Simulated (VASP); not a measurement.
# ZnCu2SnS4: formation energy of a vacancy on the Cu site, part 2 of 4

Aim: the formation energy and local structure of a vacancy on the Cu site in ZnCu2SnS4. The start is a cell from a database of measured crystal structures.

VASP 6.6.1, plane waves and PAW; the level of theory is named at each step.

So far. Step 2 (Relaxing the host crystal): The run ended after 9 ionic steps, 0.120 eV below its first step, once forces and stress met EDIFFG = -0.02.

## (3) The perfect supercell

Level of this step: PBEsol, no spin polarisation; plane waves and PAW (Sn, Zn, Cu, S) (VASP).

System of this step: ZnCu2SnS4. Symmetry: I-4, No. 82, tetragonal system. Conventional cell: a = 5.380 Å, b = 5.380 Å, c = 10.743 Å, α = 90.00°, β = 90.00°, γ = 90.00°. Nearest to Sn lie 4 S at 2.45 Å. Zn has 4 S at 2.33 Å nearest. Cu has 4 S at 2.27 Å nearest. Nearest to Cu lie 4 S at 2.28 Å. S has 2 Cu at 2.27 to 2.28 Å and 1 Zn at 2.33 Å and 1 Sn at 2.45 Å nearest. Farther neighbours and most contacts between anions are not listed.

The same cell, mesh and cutoff without the defect give the energy to subtract and, in a gapped host, the band edges to count from, so that most errors cancel.

Contents of INCAR:

```
SYSTEM = ZnCu2SnS4
PREC = Normal
ENCUT = 300
EDIFF = 1E-05
NELM = 120
ISMEAR = 1
SIGMA = 0.2
LREAL = Auto
ALGO = Fast
GGA = PS
NBANDS = 148
LASPH = .TRUE.
LORBIT = 11
LWAVE = .FALSE.
LCHARG = .FALSE.
KPAR = 4
```

Contents of POSCAR:

```
ZnCu2SnS4
1.0
    0.0000000000      0.0000000000     10.7433331522
    5.3803314746     -5.3803314746      0.0000000000
    5.3803314746      5.3803314746    -10.7433331522
Sn Zn Cu S
4 4 8 16
Direct
    0.5000000000      0.0000000000      0.0000000000
    0.5000000000      0.0000000000      0.5000000000
    0.0000000000      0.5000000000      0.0000000000
    0.0000000000      0.5000000000      0.5000000000
    0.5000000000      0.2500000000      0.2500000000
    0.5000000000      0.2500000000      0.7500000000
    0.0000000000      0.7500000000      0.2500000000
    0.0000000000      0.7500000000      0.7500000000
    0.5000000000      0.7500000000      0.2500000000
    0.5000000000      0.7500000000      0.7500000000
    0.0000000000      0.2500000000      0.2500000000
    0.0000000000      0.2500000000      0.7500000000
    0.0000000000      0.0000000000      0.0000000000
    0.0000000000      0.0000000000      0.5000000000
    0.5000000000      0.5000000000      0.0000000000
    0.5000000000      0.5000000000      0.5000000000
    0.6339340268      0.9957391492      0.2638826890
    0.6339340268      0.9957391492      0.7638826890
    0.1339340269      0.4957391492      0.2638826890
    0.1339340268      0.4957391492      0.7638826890
    0.6256878114      0.7361173110      0.4957391492
    0.6256878114      0.7361173110      0.9957391492
    0.1256878114      0.2361173110      0.4957391492
    0.1256878114      0.2361173110      0.9957391492
    0.1061686488      0.0042608508      0.2361173110
    0.1061686488      0.0042608508      0.7361173110
    0.6061686488      0.5042608507      0.2361173110
    0.6061686488      0.5042608507      0.7361173110
    0.6342095129      0.2638826890      0.0042608508
    0.6342095129      0.2638826890      0.5042608508
    0.1342095129      0.7638826890      0.0042608508
    0.1342095129      0.7638826890      0.5042608507
```

Contents of KPOINTS:

```
Automatic mesh
0
Gamma
4 4 4
0 0 0
```

PAW data sets: Sn, Zn, Cu and S (PBE family, release 64).

The run is started by

```console
> mpirun -np 4 vasp_std
```

Log:

```text
[banner, memory and clock lines left out]
running    4 mpi-ranks, on    1 nodes
 distrk:  each k-point on    1 cores,    4 groups
 distr:  one band on    1 cores,    1 groups

 POSCAR found type information on POSCAR SnZnCuS
 POSCAR found :  4 types and      32 ions
 [... a notice as in an earlier step ...]

 LDA part: xc-table for (Slater+PW92), standard interpolation
 POSCAR, INCAR and KPOINTS ok, starting setup
 FFT: planning ... GRIDC
 FFT: planning ... GRID_SOFT
 FFT: planning ... GRID
 WAVECAR not read
 entering main loop
       N       E                     dE             d eps       ncg     rms          rms(c)
DAV:   1     0.198323484076E+04    0.19832E+04   -0.72590E+04  5328   0.124E+03
DAV:   2     0.217896822005E+03   -0.17653E+04   -0.16941E+04  5392   0.360E+02
DAV:   3    -0.118756389970E+03   -0.33665E+03   -0.32434E+03  6976   0.172E+02
DAV:   4    -0.153688956266E+03   -0.34933E+02   -0.34292E+02  8328   0.631E+01
DAV:   5    -0.154521613960E+03   -0.83266E+00   -0.82620E+00  8352   0.121E+01    0.373E+01
RMM:   6    -0.153554999130E+03    0.96661E+00   -0.19101E+02  6110   0.716E+01    0.245E+01
RMM:   7    -0.142981510267E+03    0.10573E+02   -0.64040E+01  5988   0.428E+01    0.133E+01
RMM:   8    -0.143790927680E+03   -0.80942E+00   -0.10932E+01  6711   0.125E+01    0.713E+00
RMM:   9    -0.143236859814E+03    0.55407E+00   -0.52920E+00  6368   0.112E+01    0.237E+00
RMM:  10    -0.143171876176E+03    0.64984E-01   -0.12592E+00  6632   0.418E+00    0.857E-01
RMM:  11    -0.143227483498E+03   -0.55607E-01   -0.63918E-01  7826   0.156E+00    0.983E-01
RMM:  12    -0.143217654242E+03    0.98293E-02   -0.45478E-02  7093   0.812E-01    0.466E-01
RMM:  13    -0.143219078174E+03   -0.14239E-02   -0.59346E-02  7085   0.722E-01    0.293E-01
RMM:  14    -0.143216905318E+03    0.21729E-02   -0.12282E-02  6751   0.365E-01    0.124E-01
RMM:  15    -0.143216883830E+03    0.21488E-04   -0.44177E-03  7057   0.206E-01    0.654E-02
RMM:  16    -0.143216925293E+03   -0.41463E-04   -0.98592E-04  7384   0.941E-02    0.606E-02
RMM:  17    -0.143216890805E+03    0.34488E-04   -0.25826E-04  6248   0.691E-02    0.334E-02
RMM:  18    -0.143216907916E+03   -0.17111E-04   -0.18115E-04  5555   0.256E-02    0.193E-02
RMM:  19    -0.143216905001E+03    0.29154E-05   -0.36003E-05  4748   0.216E-02
   1 F= -.14321691E+03 E0= -.14322376E+03  d E =0.205630E-01
```

Run time: 5.1 min. Hardware: 4 MPI ranks of AMD EPYC 7R43, shared host; peak memory 2.3 GiB.

Parts of OUTCAR (step 3):

```text
  LATTYP: Found a simple tetragonal cell.
 ALAT       =     7.6089377414
 C/A-ratio  =     1.4119360044

The static configuration has the point symmetry S_4 .

 Found     18 irreducible k-points:

   k-points           NKPTS =     18   k-points in BZ     NKDIM =     18   number of bands    NBANDS=    148

   dimension x,y,z NGX =    48 NGY =   32 NGZ =   56
   dimension x,y,z NGXF=    96 NGYF=   64 NGZF=  112

   ENCUT  =  300.0 eV  22.05 Ry    4.70 a.u.  15.17 10.75 18.59*2*pi/ulx,y,z

   NELECT =     248.0000    total number of electrons

 E-fermi :   4.6473

 k-point     1 :       0.0000    0.0000    0.0000
  band No.  band energies     occupation
    ...
    120       4.2016      2.00713
    121       4.2017      2.00715
    122       4.5948      1.42828
    123       4.5949      1.42722
    124       4.6524      0.95695
    125       4.7826      0.09737
    126       5.1785     -0.00112
    127       5.1785     -0.00112
    128       5.8404     -0.00000
    129       6.4378     -0.00000
    ...

 k-point     2 :       0.2500    0.0000   -0.0000
  band No.  band energies     occupation
    ...
    120       3.9898      2.00003
    121       4.0403      2.00015
    122       4.2491      2.01645
    123       4.4547      2.04174
    124       4.4949      1.95941
    125       5.4481     -0.00000
    126       5.4905     -0.00000
    127       5.6038     -0.00000
    128       5.8515     -0.00000
    129       6.8581     -0.00000
    ...

  Total       -1.9373857     -1.9373857     -1.4121348     -0.0000020      0.0000000      0.0000000
  in kB       -4.9904484     -4.9904484     -3.6374718     -0.0000051      0.0000000      0.0000000
  external PRESSURE =      -4.5394562 kB  Pullay stress =       0.0000000 kB

  energy-cutoff  :      300.00
  volume of cell :      622.00
      direct lattice vectors                 reciprocal lattice vectors
     0.000000000  0.000000000 10.743333152     0.092931077  0.092931077  0.093080982
     5.380331475 -5.380331475  0.000000000     0.092931077 -0.092931077  0.000000000
     5.380331475  5.380331475-10.743333152     0.092931077  0.092931077  0.000000000

 POSITION                                       TOTAL-FORCE (eV/Angst)
 -----------------------------------------------------------------------------------
      0.00000      0.00000      5.37167         0.000000      0.000000     -0.000000
      2.69017      2.69017      0.00000         0.000000      0.000000     -0.000000
      2.69017     -2.69017      0.00000         0.000000      0.000000     -0.000000
      5.38033      0.00000     -5.37167         0.000000      0.000000     -0.000000
      2.69017      0.00000      2.68583         0.000000      0.000000     -0.000000
      5.38033      2.69017     -2.68583         0.000000      0.000000     -0.000000
      5.38033     -2.69017     -2.68583         0.000000      0.000000     -0.000000
      8.07050      0.00000     -8.05750         0.000000      0.000000     -0.000000
      5.38033     -2.69017      2.68583         0.000000      0.000000     -0.000000
      8.07050      0.00000     -2.68583         0.000000      0.000000     -0.000000
      2.69017      0.00000     -2.68583         0.000000      0.000000     -0.000000
      5.38033      2.69017     -8.05750         0.000000      0.000000     -0.000000
      0.00000      0.00000      0.00000         0.000000      0.000000     -0.000000
      2.69017      2.69017     -5.37167         0.000000      0.000000     -0.000000
      2.69017     -2.69017      5.37167         0.000000      0.000000     -0.000000
      5.38033      0.00000      0.00000         0.000000      0.000000     -0.000000
      6.77718     -3.93763      3.97558         0.000586      0.005562     -0.001825
      9.46735     -1.24746     -1.39608         0.000586      0.005562     -0.001825
      4.08702     -1.24746     -1.39608         0.000586      0.005562     -0.001825
      6.77718      1.44270     -6.76775         0.000586      0.005562     -0.001825
      6.62780     -1.29331      1.39608        -0.005562      0.000586      0.001825
      9.31796      1.39685     -3.97558        -0.005562      0.000586      0.001825
      3.93763      1.39685     -3.97558        -0.005562      0.000586      0.001825
      6.62780      4.08702     -9.34725        -0.005562      0.000586      0.001825
      1.29331      1.24746     -1.39608        -0.000586     -0.005562     -0.001825
      3.98348      3.93763     -6.76775        -0.000586     -0.005562     -0.001825
      3.98348     -1.44270      3.97558        -0.000586     -0.005562     -0.001825
      6.67365      1.24746     -1.39608        -0.000586     -0.005562     -0.001825
      1.44270     -1.39685      6.76775         0.005562     -0.000586      0.001825
      4.13287      1.29331      1.39608         0.005562     -0.000586      0.001825
      4.13287     -4.08702      1.39608         0.005562     -0.000586      0.001825
      6.82303     -1.39685     -3.97558         0.005562     -0.000586      0.001825
 -----------------------------------------------------------------------------------
    total drift:                                0.001691      0.000557      0.002240

  FREE ENERGIE OF THE ION-ELECTRON SYSTEM (eV)
  ---------------------------------------------------
  free  energy   TOTEN  =      -143.2169050009 eV

  energy  without entropy=     -143.2374679861  energy(sigma->0) =     -143.22375933

 total charge
# of ion       s       p       d       tot
------------------------------------------
    1        1.338   1.625   0.315   3.278
    2        1.338   1.625   0.315   3.278
    3        1.338   1.625   0.315   3.278
    4        1.338   1.625   0.315   3.278
    5        0.541   0.497   9.790  10.828
    6        0.541   0.497   9.790  10.828
    7        0.541   0.497   9.790  10.828
    8        0.541   0.497   9.790  10.828
    9        0.390   0.410   9.255  10.055
   10        0.390   0.410   9.255  10.055
   11        0.390   0.410   9.255  10.055
   12        0.390   0.410   9.255  10.055
   13        0.390   0.407   9.254  10.051
   14        0.390   0.407   9.254  10.051
   15        0.390   0.407   9.254  10.051
   16        0.390   0.407   9.254  10.051
   17        1.323   2.370   0.000   3.693
   18        1.323   2.370   0.000   3.693
   19        1.323   2.370   0.000   3.693
   20        1.323   2.370   0.000   3.693
   21        1.323   2.370   0.000   3.693
   22        1.323   2.370   0.000   3.693
   23        1.323   2.370   0.000   3.693
   24        1.323   2.370   0.000   3.693
   25        1.323   2.370   0.000   3.693
   26        1.323   2.370   0.000   3.693
   27        1.323   2.370   0.000   3.693
   28        1.323   2.370   0.000   3.693
   29        1.323   2.370   0.000   3.693
   30        1.323   2.370   0.000   3.693
   31        1.323   2.370   0.000   3.693
   32        1.323   2.370   0.000   3.693
--------------------------------------------------
tot         31.806  49.673 114.453 195.932

[... 1 part as in an earlier step ...]

[... 7 further parts left out ...]
```

This step gave:

```
electronic cycles       : 19
electrons               : 248
free energy (TOTEN)     : -143.2169 eV
energy at zero smearing : -143.2238 eV
Fermi energy            : 4.647 eV
```

A spacing of under 0.3 eV between levels on this mesh is not given as a gap, since the run was smeared as a metal.

The host is treated as a metal, as its relaxation found a gap under 0.3 eV or none, and only the neutral defect is run.

(Part 2 of 4 ends here.)

[Lines on the potential files, build, host, timing and source positions are cut from VASP's logs without a mark.]

[Logs are printed without paths, hosts, clocks, repeated set-up lines and the standing remarks that a program may print on its own settings, such as how far it seeks lower states.]

[Hosts, paths, dates, database ids (printed as entryN), source tags and the programs' standing remarks are cut or masked in the printed files.]

[In band tables of VASP the shares of atoms and orbitals are scaled to a sum of 1 inside the atoms' spheres.]

[Runs that stopped without an error message from VASP are left out.]
